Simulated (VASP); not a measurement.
# ThP (Fm-3m) in VASP: notebook

Aim: see how the results for ThP move with the level of theory and the settings. Levels: r2SCAN, PBEsol. Tasks: electric field gradients.

Program: VASP 6.6.1. These are calculated values, not measurements. Logs are shortened: lines on timing, memory, paths and dates and some standing lists are left out, and cuts for length are marked.

## 1. The crystal as given

Symmetry: Fm-3m, No. 225, cubic system. Conventional cell: a = 5.827 Å, b = 5.827 Å, c = 5.827 Å, α = 90.00°, β = 90.00°, γ = 90.00°. Around Th (site symmetry m-3m) lie 6 P at 2.91 Å. P (site symmetry m-3m) is surrounded by 6 Th at 2.91 Å.

## 2. Electric field gradients, r2SCAN

Contents of POSCAR:

```
ThP
1.0
    0.0000000000      2.9135000000      2.9135000000
    2.9135000000      0.0000000000      2.9135000000
    2.9135000000      2.9135000000      0.0000000000
Th P
1 1
Direct
    0.0000000000      0.0000000000      0.0000000000
    0.5000000000      0.5000000000      0.5000000000
```

Contents of INCAR.step1:

```
SYSTEM = ThP
PREC = Accurate ; ENCUT = 520
ISMEAR = -1 ; SIGMA = 0.03
LREAL = .FALSE. ; LASPH = .TRUE.
NELM = 100 ; NBANDS = 16
GGA = PE ; ALGO = Normal
EDIFF = 1E-4 ; LWAVE = .TRUE.
LCHARG = .FALSE.
```

Contents of INCAR.step2:

```
SYSTEM = ThP
PREC = Accurate ; ENCUT = 520
EDIFF = 1E-8 ; ISMEAR = -1
SIGMA = 0.03 ; LREAL = .FALSE.
LASPH = .TRUE. ; NELM = 100
ALGO = Normal ; ISIF = 2
LWAVE = .FALSE. ; LCHARG = .FALSE.
METAGGA = R2SCAN ; LMIXTAU = .TRUE.
LEFG = .TRUE. ; NBANDS = 16
ISTART = 1
```

Contents of KPOINTS:

```
Automatic mesh
0
G
  11 11 11
  0 0 0
```

Potentials or basis: VASP PAW PBE potentials, release 64 (Th, P).

The run is started by

```console
$ cat potpaw_PBE.64/Th/POTCAR potpaw_PBE.64/P/POTCAR > POTCAR
$ cp INCAR.step1 INCAR
$ mpirun -np 1 vasp_std > vasp.out
$ cp INCAR.step2 INCAR
$ mpirun -np 1 vasp_std > vasp.out
```

OUTCAR:

```text
SYSTEM = ThP
   PREC = Accurate
   ENCUT = 520
   EDIFF = 1E-8
   ISMEAR = -1
   LREAL = .FALSE.
   LASPH = .TRUE.
   NELM = 100
   ISIF = 2
   METAGGA = R2SCAN
   ISTART = 1

 ion  position               nearest neighbor table
   1  0.000  0.000  0.000-   2 2.91   2 2.91   2 2.91   2 2.91   2 2.91   2 2.91
   2  0.500  0.500  0.500-   1 2.91   1 2.91   1 2.91   1 2.91   1 2.91   1 2.91

  LATTYP: Found a face centered cubic cell.
 ALAT       =     5.8270000000

  Lattice vectors:

 A1 = (   0.0000000000,   2.9135000000,   2.9135000000)
 A2 = (   2.9135000000,   0.0000000000,   2.9135000000)
 A3 = (   2.9135000000,   2.9135000000,   0.0000000000)

Analysis of symmetry for initial positions (statically):
=====================================================================
 Subroutine PRICEL returns:
 Original cell was already a primitive cell.

 Routine SETGRP: Setting up the symmetry group for a
 face centered cubic supercell.

 Subroutine GETGRP returns: Found 48 space group operations
 (whereof 48 operations were pure point group operations)
 out of a pool of 48 trial point group operations.

The static configuration has the point symmetry O_h .

Analysis of symmetry for dynamics (positions and initial velocities):
=====================================================================
 Subroutine PRICEL returns:
 Original cell was already a primitive cell.

 Routine SETGRP: Setting up the symmetry group for a
 face centered cubic supercell.

 Subroutine GETGRP returns: Found 48 space group operations
 (whereof 48 operations were pure point group operations)
 out of a pool of 48 trial point group operations.

The dynamic configuration has the point symmetry O_h .

 Subroutine INISYM returns: Found 48 space group operations
 (whereof 48 operations are pure point group operations),
 and found     1 'primitive' translations

----------------------------------------------------------------------------------------

                                     Primitive cell

  volume of cell :      49.4624

  direct lattice vectors                    reciprocal lattice vectors
     0.000000000  2.913500000  2.913500000    -0.171614896  0.171614896  0.171614896
[... 124 lines left out ...]

 Free energy of the ion-electron system (eV)
  ---------------------------------------------------
  ext. energy  EPLUGINS =         0.00000000
  ---------------------------------------------------
  free energy    TOTEN  =       -85.92203165 eV

  energy without entropy =      -85.91858632  energy(sigma->0) =      -85.92030898

 E-fermi :   7.8211     XC(G=0): -11.2465

 val. band max:        7.7674343211   @ k =   0.4545   0.1818   0.0000
 cond. band min:       7.8347403237   @ k =  -0.0909   0.0909   0.0000
 fundamental gap:      0.0673060025
 Fermi energy:         7.8210874540

 k-point     1 :       0.0000    0.0000    0.0000
  band No.  band energies     occupation
      1     -33.0741      2.00000
      2     -10.2847      2.00000
      3     -10.2847      2.00000
      4     -10.2847      2.00000
      5      -3.9452      2.00000
      6       5.8693      2.00000
[... 433 lines left out ...]
      3     -10.4931      2.00000
      4     -10.3108      2.00000
      5      -2.5905      2.00000
      6       3.4225      2.00000
[... 8 lines left out ...]
     15      10.8233      0.00000
     16      11.2598      0.00000

 [... further k-points ...]

------------------------ aborting loop because EDIFF is reached ----------------------------------------

  FORCE on cell =-STRESS in cart. coord.  units (eV):
  Direction    XX          YY          ZZ          XY          YZ          ZX
  --------------------------------------------------------------------------------------
  -------------------------------------------------------------------------------------
  Total        0.7617763      0.7617763      0.7617763      0.0000000      0.0000000      0.0000000
  in kB       24.6753297     24.6753297     24.6753297      0.0000000      0.0000000      0.0000000
  external PRESSURE =      24.6753297 kB  Pullay stress =       0.0000000 kB

 VOLUME and BASIS-vectors are now :
 -----------------------------------------------------------------------------
  energy-cutoff  :      520.00
  volume of cell :       49.46
      direct lattice vectors                 reciprocal lattice vectors
     0.000000000  2.913500000  2.913500000    -0.171614896  0.171614896  0.171614896
     2.913500000  0.000000000  2.913500000     0.171614896 -0.171614896  0.171614896
     2.913500000  2.913500000  0.000000000     0.171614896  0.171614896 -0.171614896

 POSITION                                       TOTAL-FORCE (eV/Angst)
 -----------------------------------------------------------------------------------
      0.00000      0.00000      0.00000         0.000000      0.000000     -0.000000
      2.91350      2.91350      2.91350        -0.000000     -0.000000      0.000000
 -----------------------------------------------------------------------------------
    total drift:                                0.000000     -0.000000     -0.000000

  FREE ENERGIE OF THE ION-ELECTRON SYSTEM (eV)
  ---------------------------------------------------
  free  energy   TOTEN  =       -85.9220316478 eV

  energy  without entropy=      -85.9185863186  energy(sigma->0) =      -85.92030898

 Electric field gradients (V/A^2)
---------------------------------------------------------------------
 ion       V_xx      V_yy      V_zz      V_xy      V_xz      V_yz
---------------------------------------------------------------------
   1       0.000     0.000    -0.000    -0.000    -0.000    -0.000
   2      -0.000     0.000     0.000    -0.000    -0.000    -0.000
---------------------------------------------------------------------

 Electric field gradients after diagonalization (V/A^2)
 (convention: |V_zz| > |V_xx| > |V_yy|)
----------------------------------------------------------------------
 ion       V_xx      V_yy      V_zz     asymmetry (V_yy - V_xx)/ V_zz
----------------------------------------------------------------------
   1       0.000     0.000    -0.001       0.000
   2       0.000     0.000    -0.000       0.000
----------------------------------------------------------------------

           NMR quadrupolar parameters

 Cq : quadrupolar parameter    Cq=e*Q*V_zz/h
 eta: asymmetry parameters     (V_yy - V_xx)/ V_zz
 Q  : nuclear electric quadrupole moment in mb (millibarn)
----------------------------------------------------------------------
 ion       Cq(MHz)       eta       Q (mb)
----------------------------------------------------------------------
   1      -0.000       0.000       1.000
   2      -0.000       0.000       1.000
----------------------------------------------------------------------
```

It took 2 min on 1 thread of Intel Xeon Platinum 8488C (Sapphire Rapids), shared host; peak memory 0.22 GiB.

Results:

| Item | Value |
| --- | --- |
| Free energy | -85.9220 eV |
| Pressure | 2.5 GPa |
| Band gap on the k mesh | none (metal or under the smearing width) |

Levels at points of the mesh, in eV from the Fermi level:
```tsv
k point	band 4	band 5	band 6	band 7	band 8	band 9	band 10	band 11	band 12	band 13
(0.00, 0.00, 0.00)	-18.11	-11.77	-1.95	-1.95	-1.95	0.20	0.20	0.20	1.28	1.28
```

Electric field gradients, principal values (V/Å²):
```tsv
atom	Vxx	Vyy	Vzz
1 Th	0.000	0.000	-0.001
2 P	0.000	0.000	0.000
```

Caveat: the PAW data sets were made with another functional, which shifts forces and pressure a little; spin-orbit coupling is left out, which moves the levels of the heavy elements.

## 3. Electric field gradients, PBEsol (functional pbesol, volume scaled by 1.04, PAW files)

Contents of INCAR:

```
SYSTEM = ThP
PREC     = Accurate       ! precision mode
ENCUT    = 520            ! plane-wave cutoff, eV
EDIFF    = 1E-8           ! SCF threshold, eV
ISMEAR   = -1             ! smearing method
SIGMA    = 0.08           ! smearing width, eV
LREAL    = .FALSE.        ! projectors in reciprocal space
LASPH    = .TRUE.         ! aspherical terms in the spheres
NELM     = 100            ! most SCF steps
ALGO     = Normal         ! electronic algorithm
ISIF     = 2              ! what is computed and relaxed
LWAVE    = .FALSE.        ! write WAVECAR
LCHARG   = .FALSE.        ! write CHGCAR
GGA      = PS             ! functional
LEFG     = .TRUE.       
NBANDS   = 16             ! bands
```

KPOINTS is that of step 2.

Contents of POSCAR:

```
ThP
1.0
    0.0000000000      2.9518399230      2.9518399230
    2.9518399230      0.0000000000      2.9518399230
    2.9518399230      2.9518399230      0.0000000000
Th P
1 1
Direct
    0.0000000000      0.0000000000      0.0000000000
    0.5000000000      0.5000000000      0.5000000000
```

Potentials or basis: VASP PAW PBE potentials, release 64 (Th, P).

The run is started by

```console
$ cat potpaw_PBE.64/Th/POTCAR potpaw_PBE.64/P/POTCAR > POTCAR
$ mpirun -np 1 vasp_std > vasp.out
```

OUTCAR:

```text
SYSTEM = ThP
   PREC = Accurate
   ENCUT = 520
   EDIFF = 1E-8
   ISMEAR = -1
   LREAL = .FALSE.
   LASPH = .TRUE.
   NELM = 100
   ISIF = 2
   GGA = PS

 ion  position               nearest neighbor table
   1  0.000  0.000  0.000-   2 2.95   2 2.95   2 2.95   2 2.95   2 2.95   2 2.95
   2  0.500  0.500  0.500-   1 2.95   1 2.95   1 2.95   1 2.95   1 2.95   1 2.95

  LATTYP: Found a face centered cubic cell.
 ALAT       =     5.9036798460

  Lattice vectors:

 A1 = (   0.0000000000,   2.9518399230,   2.9518399230)
 A2 = (   2.9518399230,   0.0000000000,   2.9518399230)
 A3 = (   2.9518399230,   2.9518399230,   0.0000000000)

Analysis of symmetry for initial positions (statically):
=====================================================================
 Subroutine PRICEL returns:
 Original cell was already a primitive cell.

 Routine SETGRP: Setting up the symmetry group for a
 face centered cubic supercell.

 Subroutine GETGRP returns: Found 48 space group operations
 (whereof 48 operations were pure point group operations)
 out of a pool of 48 trial point group operations.

The static configuration has the point symmetry O_h .

Analysis of symmetry for dynamics (positions and initial velocities):
=====================================================================
 Subroutine PRICEL returns:
 Original cell was already a primitive cell.

 Routine SETGRP: Setting up the symmetry group for a
 face centered cubic supercell.

 Subroutine GETGRP returns: Found 48 space group operations
 (whereof 48 operations were pure point group operations)
 out of a pool of 48 trial point group operations.

[... 160 lines left out ...]
      4     -10.2499      2.00000
      5      -3.7920      2.00000
      6       5.5336      2.00000
[... 433 lines left out ...]
      3     -10.4258      2.00000
      4     -10.2771      2.00000
      5      -2.6063      2.00000
      6       3.1564      2.00000
[... 8 lines left out ...]
     15       9.8357      0.00000
     16      10.2307      0.00000

 [... further k-points ...]

------------------------ aborting loop because EDIFF is reached ----------------------------------------

  FORCE on cell =-STRESS in cart. coord.  units (eV):
  Direction    XX          YY          ZZ          XY          YZ          ZX
  --------------------------------------------------------------------------------------
  -------------------------------------------------------------------------------------
  Total       -1.7850378     -1.7850378     -1.7850378      0.0000000     -0.0000000      0.0000000
  in kB      -55.5967733    -55.5967733    -55.5967733      0.0000000     -0.0000000      0.0000000
  external PRESSURE =     -55.5967733 kB  Pullay stress =       0.0000000 kB

 VOLUME and BASIS-vectors are now :
 -----------------------------------------------------------------------------
  energy-cutoff  :      520.00
  volume of cell :       51.44
      direct lattice vectors                 reciprocal lattice vectors
     0.000000000  2.951839923  2.951839923    -0.169385879  0.169385879  0.169385879
     2.951839923  0.000000000  2.951839923     0.169385879 -0.169385879  0.169385879
     2.951839923  2.951839923  0.000000000     0.169385879  0.169385879 -0.169385879

 POSITION                                       TOTAL-FORCE (eV/Angst)
 -----------------------------------------------------------------------------------
      0.00000      0.00000      0.00000        -0.000000     -0.000000     -0.000000
      2.95184      2.95184      2.95184         0.000000      0.000000      0.000000
 -----------------------------------------------------------------------------------
    total drift:                                0.000000     -0.000000     -0.000000

  FREE ENERGIE OF THE ION-ELECTRON SYSTEM (eV)
  ---------------------------------------------------
  free  energy   TOTEN  =       -16.9700421789 eV

  energy  without entropy=      -16.9435682014  energy(sigma->0) =      -16.95680519

 Electric field gradients (V/A^2)
---------------------------------------------------------------------
 ion       V_xx      V_yy      V_zz      V_xy      V_xz      V_yz
---------------------------------------------------------------------
   1       0.000     0.000    -0.000    -0.000    -0.000    -0.000
   2      -0.000    -0.000    -0.000    -0.000    -0.000    -0.000
---------------------------------------------------------------------

 Electric field gradients after diagonalization (V/A^2)
 (convention: |V_zz| > |V_xx| > |V_yy|)
----------------------------------------------------------------------
 ion       V_xx      V_yy      V_zz     asymmetry (V_yy - V_xx)/ V_zz
----------------------------------------------------------------------
   1       0.000     0.000    -0.001       0.000
   2       0.000     0.000    -0.001       0.000
----------------------------------------------------------------------

           NMR quadrupolar parameters

 Cq : quadrupolar parameter    Cq=e*Q*V_zz/h
 eta: asymmetry parameters     (V_yy - V_xx)/ V_zz
 Q  : nuclear electric quadrupole moment in mb (millibarn)
----------------------------------------------------------------------
 ion       Cq(MHz)       eta       Q (mb)
----------------------------------------------------------------------
   1      -0.000       0.000       1.000
   2      -0.000       0.000       1.000
----------------------------------------------------------------------
```

stdout:

```text
POSCAR found type information on POSCAR ThP
 POSCAR found :  2 types and       2 ions
 scaLAPACK will be used
 -----------------------------------------------------------------------------
|                                                                             |
|                                                                             |
|     You enforced a specific xc type in the INCAR file but a different       |
|     I HOPE YOU KNOW WHAT YOU ARE DOING!                                     |
|                                                                             |
 -----------------------------------------------------------------------------

 LDA part: xc-table for (Slater+PW92), standard interpolation
 POSCAR, INCAR and KPOINTS ok, starting setup
 FFT: planning ... GRIDC
 FFT: planning ... GRID_SOFT
 FFT: planning ... GRID
 WAVECAR not read
 entering main loop
ion   1

ion   2
```

It took 73 s on 1 thread of Intel Xeon Platinum 8375C at 2.90GHz (Ice Lake), shared host; peak memory 0.22 GiB.

What came out:

| Quantity | Value |
| --- | --- |
| Free energy | -16.9700 eV |
| Pressure | -5.6 GPa |
| Band gap on the k mesh | none (metal or under the smearing width) |

Electric field gradients, principal values (V/Å²):
| atom | Vxx | Vyy | Vzz |
| --- | --- | --- | --- |
| 1 Th | 0.000 | 0.000 | -0.001 |
| 2 P | 0.000 | 0.000 | -0.001 |

Caveat: the PAW data sets were made with another functional, which shifts forces and pressure a little; spin-orbit coupling is left out, which moves the levels of the heavy elements.
